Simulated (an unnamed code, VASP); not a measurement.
# SrZrO3 in two plane-wave programs, part 2 of 2

Aim: how closely do two programs agree when they are given the same cell, functional and k mesh? The cell is taken from a series of runs on this material, whose earlier steps may have relaxed, scaled, displaced or heated it; both programs get it as it stands.

VASP 6.6.1 and the unnamed code.

So far. Step 2 (VASP: single point, PBE): The run ends at a pressure of -0.74 GPa, with forces up to 0.16 eV/Å.

## (3) the unnamed code: single point, PBE

Level of this step: the unnamed code beside VASP: Kohn-Sham DFT, plane waves, PBE (unnamed code).

Unnamed-code runs on PAW files that the input asks for by source.

The same cell, functional, mesh and smearing now go to the unnamed code.

Input file input.yaml:

```yaml
crystal:
  lattice:
    - [5.8171, 0.0, 0.0]
    - [0.0, 8.2048, 0.0]
    - [0.0, 0.0, 5.9763]
  atoms:
    - { symbol: Sr, position: [0.4758, 0.25, 0.996] }
    - { symbol: Sr, position: [0.5242, 0.75, 0.004] }
    - { symbol: Sr, position: [0.0242, 0.75, 0.496] }
    - { symbol: Sr, position: [0.9758, 0.25, 0.504] }
    - { symbol: Zr, position: [0.0, 0.0, 0.0] }
    - { symbol: Zr, position: [0.0, 0.5, 0.0] }
    - { symbol: Zr, position: [0.5, 0.0, 0.5] }
    - { symbol: Zr, position: [0.5, 0.5, 0.5] }
    - { symbol: O, position: [0.7163, 0.0363, 0.7846] }
    - { symbol: O, position: [0.2837, 0.5363, 0.2154] }
    - { symbol: O, position: [0.7837, 0.9637, 0.2846] }
    - { symbol: O, position: [0.2163, 0.4637, 0.7154] }
    - { symbol: O, position: [0.2837, 0.9637, 0.2154] }
    - { symbol: O, position: [0.7163, 0.4637, 0.7846] }
    - { symbol: O, position: [0.2163, 0.0363, 0.7154] }
    - { symbol: O, position: [0.7837, 0.5363, 0.2846] }
    - { symbol: O, position: [0.0133, 0.25, 0.0687] }
    - { symbol: O, position: [0.9867, 0.75, 0.9313] }
    - { symbol: O, position: [0.4867, 0.75, 0.5687] }
    - { symbol: O, position: [0.5133, 0.25, 0.4313] }
kpoints:
  mp_grid: { grid: [4, 4, 4] }
scf:
  occupations: { method: fermi_dirac, width: 0.02 }
  n_extra_bands: 14
hamiltonian:
  xc: pbe
  pseudopotentials: { kind: paw, source: dft }
output:
  forces: true
  core_levels:
    shells: { Zr: ["3d"], Sr: ["3d"] }
    counted_from: conduction_bottom
    add_spin: false
basis:
  ecutwfc: 700
```

Started as:

```console
> dft run input.yaml --threads 4 --pin off --max-ram 14336MiB --backend cpu --events-out ev --progress --plain --runs-dir out
```

Numbers of over 12 decimals in the logs are rounded to 6 here.

Output:

```text
Warning: basis.ecutwfc = 700 eV is below the records' recommended 930 eV, and the density's cutoff is lower with it unless basis.ecutrho_ratio is high enough to keep the records' density cutoff: compare with a run at a higher cutoff
scf.n_extra_bands = 14 over 80 filled bands (N_el = 160.0): the run solves 94 bands
Engine: dft, aarch64-unknown-linux-gnu
Pseudopotentials: kind: paw
Pseudopotential: Sr, paw, valence charge 10, recommended cutoff 350 eV (normal), Sr.paw
Pseudopotential: Zr, paw, valence charge 12, recommended cutoff 420 eV (normal), Zr.paw
Pseudopotential: O, paw, valence charge 6, recommended cutoff 930 eV (normal), O.paw
Functional definition: PBE
  parameter kappa = 0.804
  parameter beta = 0.066725
  exchange = pbe_x(kappa = kappa, mu = beta*pi^2/3)
  correlation = pbe_c(beta = beta)
Crystal: 20 atoms, lattice volume = 285.238 Å³
Basis set: ecut = 700 eV, 11995 PW (Γ), exchange–correlation on 120×160×120 points (8 copies of the dense FFT grid, shifted against one another)
Bands: 94, of which v1, the nominal top of the filled ones, is band 80 counted from 1 (79 counted from 0)
Symmetry: 8 space group operations
Space group: Pnma (ITA 62), of the structure as read, at distance tolerance 6.6e-5 Å
k-points: 27 of 64
Non-local potential: Sr, projectors of the file, l = 0: 2, l = 1: 2, l = 2: 2, l = 3: 1
Non-local potential: Zr, projectors of the file, l = 0: 3, l = 1: 3, l = 2: 3, l = 3: 2
Non-local potential: O, projectors of the file, l = 0: 2, l = 1: 2, l = 2: 1
PAW form: soft (Blöchl's): semilocal exchange-correlation on the pseudo side does not see the compensation charge
PAW one-centre angular grid: Sr, 194 points (default); XC on 64 Gauss nodes
PAW one-centre angular grid: Zr, 590 points (default); XC on 64 Gauss nodes
PAW one-centre angular grid: O, 110 points (default); XC on 64 Gauss nodes
Initial density: superposition of atomic densities (chi_scale 0.1, normalization cell, long waves kept (reshape's long-wave potential 0.00 eV rms))
Initial wavefunctions: pseudopotential atomic-orbital guess
Functional: x = pbe(κ = 0.804, μ = 0.219515), c = pbe(β = 0.066725)
SCF iter   1: F=—  HF=-37763.148667 eV  |F-HF|=—  |Δ(HF+E_count)|=         —  Δρ=4.99e-2  dr2=5.73e0  ethr=3.10e-3  ⟨swp⟩=8.9  Hψ=12190  notcnv=0  defer=21
preconditioner: auto → Resta (q_TF=auto, 2.478 Å⁻¹)  ε∞=3.8  [insulator: Δε(μ)=3.348 eV  Ē_g=15.648 eV  σ=0.020 eV  W_gap=1.00  n_scr=66 (ndim 8)  ℏωp=26.4 eV  f_vac=0.000  D(μ)=0.00/eV (n_scr^D=0)  ε∞_Penn≈3.8]
SCF iter   2: F=—  HF=-37762.143970 eV  |F-HF|=—  |Δ(HF+E_count)|=    1.00e0  Δρ=2.54e-2  dr2=1.88e0  ethr=3.10e-3  ⟨swp⟩=2.6  Hψ=4845  notcnv=0  defer=224
SCF iter   3: F=—  HF=-37762.098678 eV  |F-HF|=—  |Δ(HF+E_count)|=   4.53e-2  Δρ=1.94e-2  dr2=7.37e-1  ethr=1.17e-3  ⟨swp⟩=3.0  Hψ=4639  notcnv=0  defer=224
SCF iter   4: F=—  HF=-37761.975334 eV  |F-HF|=—  |Δ(HF+E_count)|=   1.23e-1  Δρ=3.55e-3  dr2=2.46e-2  ethr=4.61e-4  ⟨swp⟩=2.0  Hψ=3915  notcnv=0  defer=224
SCF iter   5: F=—  HF=-37761.992327 eV  |F-HF|=—  |Δ(HF+E_count)|=   1.70e-2  Δρ=8.90e-4  dr2=1.94e-3  ethr=1.54e-5  ⟨swp⟩=2.1  Hψ=4431  notcnv=0  defer=224
SCF iter   6: F=—  HF=-37761.992823 eV  |F-HF|=—  |Δ(HF+E_count)|=   4.96e-4  Δρ=6.03e-4  dr2=8.43e-4  ethr=1.21e-6  ⟨swp⟩=2.0  Hψ=3918  notcnv=0  defer=224
SCF iter   7: F=—  HF=-37761.992811 eV  |F-HF|=—  |Δ(HF+E_count)|=   1.24e-5  Δρ=2.32e-4  dr2=1.26e-4  ethr=5.27e-7  ⟨swp⟩=2.0  Hψ=3278  notcnv=0  defer=224
SCF iter   8: F=—  HF=-37761.992801 eV  |F-HF|=—  |Δ(HF+E_count)|=   9.70e-6  Δρ=5.66e-5  dr2=7.92e-6  ethr=7.89e-8  ⟨swp⟩=2.0  Hψ=3391  notcnv=0  defer=224
SCF iter   9: F=—  HF=-37761.993283 eV  |F-HF|=—  |Δ(HF+E_count)|=   4.82e-4  Δρ=7.79e-6  dr2=1.50e-7  ethr=4.95e-9  ⟨swp⟩=2.0  Hψ=3881  notcnv=0  defer=224
SCF iter  10: F=-37761.993283 eV  HF=-37761.993283 eV  |F-HF|=1.60e-10  |Δ(HF+E_count)|=   5.13e-8  Δρ=9.62e-7  dr2=1.91e-9  ethr=6.25e-11  ⟨swp⟩=14.4  Hψ=13397  notcnv=0
SCF 1 converged in 10 iterations: F = -37761.993283 eV  dr2 = 1.91e-9
  greatest PAW one-centre occupation: 0.960 electrons in one spin orbital (limit 2), on the Zr atom at site 5 (counted from 0), in its partial waves of l = 0
── core hole 1/2: 3d of Sr 0 ──
── 3d of Sr 0: 133.938 eV over the cell without the hole, in 13 iterations ──
── core hole 2/2: 3d of Zr 4 ──
── 3d of Zr 4: 180.360 eV over the cell without the hole, in 13 iterations ──
SCF converged after 10 iterations
Free energy (F): -37761.993283 eV
Harris-Foulkes:  -37761.993283 eV  (|F-HF|=1.60e-10)
Internal energy: -37761.993283 eV  (E = F + TS)
E sigma→0 (E₀):  -37761.993283 eV
Fermi energy:    10.402296 eV
--- Per-component energies (eV) ---
  E_band       = -701.793166
  E_kinetic    = 5410.991610
  E_local      = -11292.280002  (includes V_loc(G=0)·N_el)
  E_nonlocal   = 3004.718922
  E_hartree    = 2852.794384
  E_xc         = -2763.466261
  E_vxc        = -3046.818792  (∫ρ·V_xc dr)
  E_paw        = -23999.256827  (= ΣΔE_a)
  E_vpaw       = -483.993766  (= ΣTr[D̂ρ^β])
  E_aug_tail   = -0.000002  (compensation charges beyond the density's cutoff)
  E_ewald      = -10975.495107
  E_smearing   = -0.000000  (= −TS)
  E_closure    = 0.000000  (closes the sum)
  Σ components = -37761.993283   (vs F -37761.993283, Δ=0.00e0)
--- Forces (eV/Å), atoms counted from 1 ---
  atom   1  Sr     0.03182922    -0.00000000     0.04232095
  atom   2  Sr    -0.03182922     0.00000000    -0.04232095
  atom   3  Sr    -0.03182922     0.00000000     0.04232095
  atom   4  Sr     0.03182922     0.00000000    -0.04232095
  atom   5  Zr     0.00000000     0.00000000    -0.00000000
  atom   6  Zr    -0.00000000    -0.00000000    -0.00000000
  atom   7  Zr    -0.00000000     0.00000000     0.00000000
  atom   8  Zr    -0.00000000    -0.00000000     0.00000000
  atom   9  O     -0.09868212     0.01633607    -0.10366568
  atom  10  O      0.09868212     0.01633607     0.10366568
  atom  11  O      0.09868212    -0.01633607    -0.10366568
  atom  12  O     -0.09868212    -0.01633607     0.10366568
  atom  13  O      0.09868212    -0.01633607     0.10366568
  atom  14  O     -0.09868212    -0.01633607    -0.10366568
  atom  15  O     -0.09868212     0.01633607     0.10366568
  atom  16  O      0.09868212     0.01633607    -0.10366568
  atom  17  O      0.08389826     0.00000000     0.14647438
  atom  18  O     -0.08389826     0.00000000    -0.14647438
  atom  19  O     -0.08389826    -0.00000000     0.14647438
  atom  20  O      0.08389826    -0.00000000    -0.14647438
  max |Σ_I F_I| component: 1.39e-17 eV/Å
--- Band table (eV; the first three rows and the last of 27) ---
  k-point 0: bands = [... 76 lower, 8.5075, 8.5292, 8.5636, 8.5657, 12.1772, 12.2975, 12.4106, 12.6541, ... 10 higher]
  k-point 1: bands = [... 76 lower, 8.4504, 8.4820, 8.4865, 8.5399, 12.4967, 12.7139, 12.7729, 13.0778, ... 10 higher]
  k-point 2: bands = [... 76 lower, 8.2856, 8.2856, 8.4035, 8.4035, 13.1661, 13.1661, 13.4205, 13.4205, ... 10 higher]
  k-point 26: bands = [... 76 lower, 8.3621, 8.3621, 8.3621, 8.3621, 13.4118, 13.4118, 13.4118, 13.4118, ... 10 higher]
--- Core levels from the conduction bottom, as differences alone (as output.core_levels.counted_from types it; a hole's nearest image at 5.8 Å) ---
  the holes have no spin, as output.core_levels.add_spin types it
  atom         alike  shell      binding/eV   shift/eV difference/eV images/eV   SCF
  Sr 0             4     3d               –     +0.000       133.938         –    13
  Zr 4             4     3d               –     +0.000       180.360         –    13
  the dataset of Sr with a 3d hole: scattering error 0.003 eV; free atom: Dirac core, large and small components
  the two lines of Sr's 3d: 3d3/2 +1.044 eV and 3d5/2 -0.696 eV off its levels, 2 : 3 in strength
  the dataset of Zr with a 3d hole: scattering error 0.004 eV; free atom: Dirac core, large and small components
  the two lines of Zr's 3d: 3d3/2 +1.430 eV and 3d5/2 -0.953 eV off its levels, 2 : 3 in strength
```

It took 3.4 min on 4 threads of Arm Neoverse V1, shared host; peak memory 2.5 GiB.

Reading the cycles: dr2 is the Hartree energy of the density residual (eV), the measure of convergence; HF is the Harris–Foulkes estimate of the energy, which meets the free energy F at convergence.

## (4) Differences

Known differences besides the potentials themselves: the cutoff is 700 eV in the unnamed code and 520 eV in VASP; the unnamed code's log warns that its cutoff lies below the recommended one. Total energies have different zeros and are not compared.

The two programs side by side:

| quantity | unnamed code | VASP | difference |
| --- | --- | --- | --- |
| gap on the k mesh (eV) | 3.590 | 3.583 | +0.007 |

Forces on 9 of the 20 atoms, those with the largest forces and the largest differences (eV/Å; atoms numbered as in POSCAR):

| atom | unnamed code x, y, z | VASP x, y, z |
| --- | --- | --- |
| O12 | -0.099, -0.016, 0.104 | -0.095, -0.008, 0.112 |
| O13 | 0.099, -0.016, 0.104 | 0.095, -0.008, 0.112 |
| O14 | -0.099, -0.016, -0.104 | -0.095, -0.008, -0.112 |
| O15 | -0.099, 0.016, 0.104 | -0.095, 0.008, 0.112 |
| O16 | 0.099, 0.016, -0.104 | 0.095, 0.008, -0.112 |
| O17 | 0.084, 0.000, 0.146 | 0.077, 0.000, 0.141 |
| O18 | -0.084, 0.000, -0.146 | -0.077, 0.000, -0.141 |
| O19 | -0.084, 0.000, 0.146 | -0.077, 0.000, 0.141 |
| O20 | 0.084, 0.000, -0.146 | 0.077, 0.000, -0.141 |

The forces differ by 5.2 meV/Å r.m.s., which is 7.5 % of the r.m.s. force of 0.069 eV/Å (both taken over all components). A gap on the mesh is an upper bound, since the band edges may lie between its points.

## (5) Outcome

```
r.m.s. force difference (single point, PBE) : 5.2 meV/Å
```

The r.m.s. force difference is 5.2 meV/Å (single point, PBE), within the 12 meV/Å picked in this series as the mark of a large difference. How closely two codes agree says nothing of how well the functional describes the real material.

[Lines on the potential files, build, host, timing and source positions are cut from VASP's logs without a mark.]

[Logs are printed without paths, hosts, clocks, repeated set-up lines and the standing remarks that a program may print on its own settings, such as how far it seeks lower states.]

[Hosts, paths, dates, database ids (printed as entryN), source tags and the programs' standing remarks are cut or masked in the printed files.]

[VASP runs that did not converge can be left out without a line of their own.]
